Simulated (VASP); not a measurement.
# MoPt (P-6m2) in VASP: further runs

One crystal, MoPt, is run at these levels: PBEsol; tasks: single point.

Program: VASP 6.6.1. These are calculated values, not measurements. Logs are shortened: lines on timing, memory, paths and dates and some standing lists are left out, and cuts for length are marked.

### Step 1. The cell of the first run

The structure is hexagonal, space group P-6m2 (No. 187). The conventional cell has a = 3.033 Å, b = 3.033 Å, c = 4.527 Å, α = 90.00°, β = 90.00°, γ = 120.00°. Mo (site symmetry -6m2) has 6 Pt at 2.86 Å and 6 Mo at 3.03 Å as nearest neighbours. Pt (site symmetry -6m2) is surrounded by 6 Mo at 2.86 Å and 6 Pt at 3.03 Å.

The cell comes from a database or a generator and needn't be the stable form of this composition.

### Step 2. Single point, PBEsol (strain +0.0750 x Voigt [1, 1, 0, 0, 0, 0], atoms carried along)

INCAR reads:

```
SYSTEM = MoPt
  PREC = Accurate
  ENCUT = 520
  EDIFF = 1E-7
  ISMEAR = 0
  SIGMA = 0.15
  LREAL = .FALSE.
  LASPH = .TRUE.
  NELM = 80
  ALGO = Fast
  ISIF = 2
  LWAVE = .FALSE.
  LCHARG = .FALSE.
  GGA = PS
  NBANDS = 19
```

KPOINTS reads:

```
regular mesh
0
G
  21 21 10
  0 0 0
```

POSCAR reads:

```
MoPt
1.0
    3.0330853319      0.0000000000      0.0000000000
   -1.5165426660      2.6267289493      0.0000000000
    0.0000000000      0.0000000000      4.5270880000
Mo Pt
1 1
Direct
    0.6666666667      0.3333333333      0.0000000000
    0.3333333333      0.6666666667      0.5000000000
```

Potentials or basis: VASP PAW PBE potentials, release 64 (Mo_sv, Pt).

The run is started by

```console
> cat potpaw_PBE.64/Mo_sv/POTCAR potpaw_PBE.64/Pt/POTCAR > POTCAR
> mpirun -np 1 vasp_std > vasp.out
```

OUTCAR:

```text
SYSTEM = MoPt
   PREC = Accurate
   ENCUT = 520
   EDIFF = 1E-7
   ISMEAR = 0
   LREAL = .FALSE.
   LASPH = .TRUE.
   NELM = 80
   ISIF = 2
   GGA = PS

 ion  position               nearest neighbor table
   1  0.667  0.333  0.000-   2 2.86   2 2.86   2 2.86   2 2.86   2 2.86   2 2.86
   2  0.333  0.667  0.500-   1 2.86   1 2.86   1 2.86   1 2.86   1 2.86   1 2.86

  LATTYP: Found a hexagonal cell.
 ALAT       =     3.0330853319
 C/A-ratio  =     1.4925686239

  Lattice vectors:

 A1 = (   3.0330853319,   0.0000000000,   0.0000000000)
 A2 = (  -1.5165426660,   2.6267289493,   0.0000000000)
 A3 = (   0.0000000000,   0.0000000000,   4.5270880000)

Analysis of symmetry for initial positions (statically):
=====================================================================
 Subroutine PRICEL returns:
 Original cell was already a primitive cell.

 Routine SETGRP: Setting up the symmetry group for a
 hexagonal supercell.

 Subroutine GETGRP returns: Found 12 space group operations
 (whereof 12 operations were pure point group operations)
 out of a pool of 24 trial point group operations.

The static configuration has the point symmetry D_3h.

Analysis of symmetry for dynamics (positions and initial velocities):
=====================================================================
 Subroutine PRICEL returns:
 Original cell was already a primitive cell.

 Routine SETGRP: Setting up the symmetry group for a
 hexagonal supercell.

 Subroutine GETGRP returns: Found 12 space group operations
 (whereof 12 operations were pure point group operations)
 out of a pool of 24 trial point group operations.

The dynamic configuration has the point symmetry D_3h.

 Subroutine INISYM returns: Found 12 space group operations
 (whereof 12 operations are pure point group operations),
 and found     1 'primitive' translations

----------------------------------------------------------------------------------------

                                     Primitive cell

  volume of cell :      36.0677

  direct lattice vectors                    reciprocal lattice vectors
     3.033085332  0.000000000  0.000000000     0.329697285  0.190350816  0.000000000
    -1.516542666  2.626728949  0.000000000     0.000000000  0.380701633  0.000000000
     0.000000000  0.000000000  4.527088000     0.000000000  0.000000000  0.220892547

  length of vectors
     3.033085332  3.033085332  4.527088000     0.380701633  0.380701633  0.220892547
[... 74 lines left out ...]
   ICHARG =      2    charge: 1-file 2-atom 10-const
   ISPIN  =      1    spin polarized calculation?
   LNONCOLLINEAR =      F non collinear calculations
   LSORBIT =      F    spin-orbit coupling
   LASPH  =      T    aspherical Exc in radial PAW
   ENCUT  =  520.0 eV  38.22 Ry    6.18 a.u.   5.64  5.64  8.42*2*pi/ulx,y,z
   NELM   =     80;   NELMIN=  2; NELMDL= -5     # of ELM steps
   EDIFF  = 0.1E-06   stopping-criterion for ELM
   LREAL  =      F    real-space projection
   EDIFFG = 0.1E-05   stopping-criterion for IOM
   NSW    =      0    number of steps for IOM
   IBRION =     -1    ionic relax: 0-MD 1-quasi-New 2-CG
   NFREE  =      0    steps in history (QN), initial steepest desc. (CG)
   ISIF   =      2    stress and relaxation
   ISYM   =      2    0-nonsym 1-usesym 2-fastsym
   POTIM  = 0.5000    time-step for ionic-motion
   TEBEG  =    0.0;   TEEND  =   0.0 temperature during run
   PSTRESS=    0.0 pullay stress
   NELECT =      24.0000    total number of electrons
   NUPDOWN=      -1.0000    fix difference up-down
   EMIN   =  10.00;   EMAX   =-10.00  energy-range for DOS
   EFERMI =   0.00;   METHOD = LEGACY
   ISMEAR =     0;   SIGMA  =   0.15  broadening in eV -4-tet -1-fermi 0-gaus
   EFERMI_NEDOS =   21; number of points for ismear=-14 and -15
   IALGO  =     68    algorithm
   IMIX   =      4    mixing-type and parameters
     AMIX     =   0.40;   BMIX     =  1.00
     AMIX_MAG =   1.60;   BMIX_MAG =  1.00
  volume/ion in A,a.u.               =      18.03       121.70
  Fermi-wavevector in a.u.,A,eV,Ry     =   1.429242  2.700875 27.793048  2.042731
  Thomas-Fermi vector in A             =   2.549216
   LORBIT       =      0    0 simple, 1 ext, 2 COOP (PROOUT), +10 PAW based schemes
   GGA     = PS    functional components
   LHFCALC =     F    Hartree Fock is set to
   AEXX    =    0.0000 exact exchange contribution
   IVDW    =     0    specifies the selected vdW correction
   LEPSILON=     F    determine dielectric tensor
   LRPA    =     F    only Hartree local field effects (RPA)
 non-spin polarized calculation
 RMM-DIIS sequential band-by-band and
 Gauss-broadening in eV      SIGMA  =   0.15
  energy-cutoff  :      520.00
  volume of cell :       36.07
 maximum number of plane-waves:      1001
 NGX is ok and might be reduce to    24
   NGX = 11   NGY = 11   NGZ = 17

 number of electron      24.0000003 magnetization

 Free energy of the ion-electron system (eV)
  ---------------------------------------------------
  ext. energy  EPLUGINS =         0.00000000
  ---------------------------------------------------
  free energy    TOTEN  =       -18.28580808 eV

  energy without entropy =      -18.26408828  energy(sigma->0) =      -18.27494818

 E-fermi :   9.3830     XC(G=0): -12.6643

 val. band max:        9.3782073767   @ k =   0.0952   0.0476   0.2000
 cond. band min:       9.3890218687   @ k =   0.3333   0.3333   0.3000
 fundamental gap:      0.0108144920
 Fermi energy:         9.3830355220

 k-point     1 :       0.0000    0.0000    0.0000
  band No.  band energies     occupation
      1     -51.7771      2.00000
      2     -25.9341      2.00000
      3     -25.4965      2.00000
      4     -25.4965      2.00000
      5       1.2987      2.00000
      6       4.0142      2.00000
[... 505 lines left out ...]
      6       4.7678      2.00000
[... 11 lines left out ...]
     18      20.0481      0.00000
     19      21.5667      0.00000

 [... further k-points ...]
[... 5 lines left out ...]
  --------------------------------------------------------------------------------------
  -------------------------------------------------------------------------------------
  Total       -8.1233751     -8.1233751     -6.2136278      0.0000000      0.0000000      0.0000000
  in kB     -360.8512897   -360.8512897   -276.0177392      0.0000000      0.0000000      0.0000000
  external PRESSURE =    -332.5734396 kB  Pullay stress =       0.0000000 kB

 VOLUME and BASIS-vectors are now :
 -----------------------------------------------------------------------------
  energy-cutoff  :      520.00
  volume of cell :       36.07
      direct lattice vectors                 reciprocal lattice vectors
     3.033085332  0.000000000  0.000000000     0.329697285  0.190350816  0.000000000
    -1.516542666  2.626728949  0.000000000     0.000000000  0.380701633  0.000000000
     0.000000000  0.000000000  4.527088000     0.000000000  0.000000000  0.220892547

 POSITION                                       TOTAL-FORCE (eV/Angst)
 -----------------------------------------------------------------------------------
      1.51654      0.87558      0.00000         0.000000     -0.000000      0.000000
     -0.00000      1.75115      2.26354        -0.000000      0.000000      0.000000
 -----------------------------------------------------------------------------------
    total drift:                               -0.000000      0.000000      0.000000

  FREE ENERGIE OF THE ION-ELECTRON SYSTEM (eV)
  ---------------------------------------------------
  free  energy   TOTEN  =       -18.2858080821 eV

  energy  without entropy=      -18.2640882784  energy(sigma->0) =      -18.27494818
```

stdout:

```text
POSCAR found type information on POSCAR MoPt
 POSCAR found :  2 types and       2 ions
 scaLAPACK will be used
 -----------------------------------------------------------------------------
|                                                                             |
|                                                                             |
|     You enforced a specific xc type in the INCAR file but a different       |
|     I HOPE YOU KNOW WHAT YOU ARE DOING!                                     |
|                                                                             |
 -----------------------------------------------------------------------------

 LDA part: xc-table for (Slater+PW92), standard interpolation
 POSCAR, INCAR and KPOINTS ok, starting setup
 FFT: planning ... GRIDC
 FFT: planning ... GRID_SOFT
 FFT: planning ... GRID
 WAVECAR not read
 entering main loop
```

It took 2.5 min on 1 thread of Intel Xeon Platinum 8259CL at 2.50GHz (Skylake/Cascade Lake), shared host; peak memory 0.32 GiB.

Results:

| Quantity | Value |
| --- | --- |
| Free energy | -18.2858 eV |
| Pressure | -33.3 GPa |
| Band gap on the k mesh | none (metal or under the smearing width) |

Caveat: the cell as given lies far from equilibrium; so large a pressure means that the cell lies far from this level's equilibrium, or that cutoff or potentials fall short; the potentials were made for another functional, which shifts forces and pressure. Spin-orbit coupling is left out, which matters for the levels of Pt.

### Step 3. Single point, PBEsol (strain +0.1000 x Voigt [1, 1, 0, 0, 0, 0], atoms carried along)

INCAR reads:

```
SYSTEM = MoPt
  PREC = Accurate
  ENCUT = 520
  EDIFF = 1E-6
  ISMEAR = 0
  SIGMA = 0.15
  LREAL = .False.
  LASPH = .True.
  NELM = 100
  ALGO = Fast
  ISIF = 2
  LWAVE = .False.
  LCHARG = .False.
  GGA = PS
  NBANDS = 19
```

KPOINTS reads:

```
Automatic mesh
0
Gamma
  21 21 10
  0 0 0
```

POSCAR reads:

```
MoPt
1.0
    3.1036222001      0.0000000000      0.0000000000
   -1.5518111000      2.6878156690      0.0000000000
    0.0000000000      0.0000000000      4.5270880000
Mo Pt
1 1
Direct
    0.6666666667      0.3333333333      0.0000000000
    0.3333333333      0.6666666667      0.5000000000
```

Potentials or basis: VASP PAW PBE potentials, release 64 (Mo_sv, Pt).

The run is started by

```console
> cat potpaw_PBE.64/Mo_sv/POTCAR potpaw_PBE.64/Pt/POTCAR > POTCAR
> mpirun -np 1 vasp_std > vasp.out
```

It took 2 min on 1 thread of Intel Xeon Platinum 8259CL at 2.50GHz (Skylake/Cascade Lake), shared host; peak memory 0.32 GiB.

Results (log left out):

```yaml
Free_energy: -17.8867 eV
Pressure: -36.6 GPa
Band_gap_on_the_k_mesh: none (metal or under the smearing width)
```

Stress tensor (GPa, compression positive):
```
-39.11   0.00   0.00
  0.00 -39.11   0.00
  0.00   0.00 -31.73
```

Levels at points of the mesh, in eV from the Fermi level:
```
           k point  band 9  band 10  band 11  band 12  band 13  band 14  band 15  band 16
(0.00, 0.00, 0.00)   -2.35    -2.35    -1.29    -0.48    -0.48     1.20     1.47     1.47
(0.00, 0.00, 0.50)   -3.13    -2.57    -2.57    -1.05     0.29     0.29     1.42     1.42
```

Caveat: the cell as given lies far from equilibrium; so large a pressure means that the cell lies far from this level's equilibrium, or that cutoff or potentials fall short; the potentials were made for another functional, which shifts forces and pressure. The run has no spin-orbit coupling, so splittings on Pt are missing.
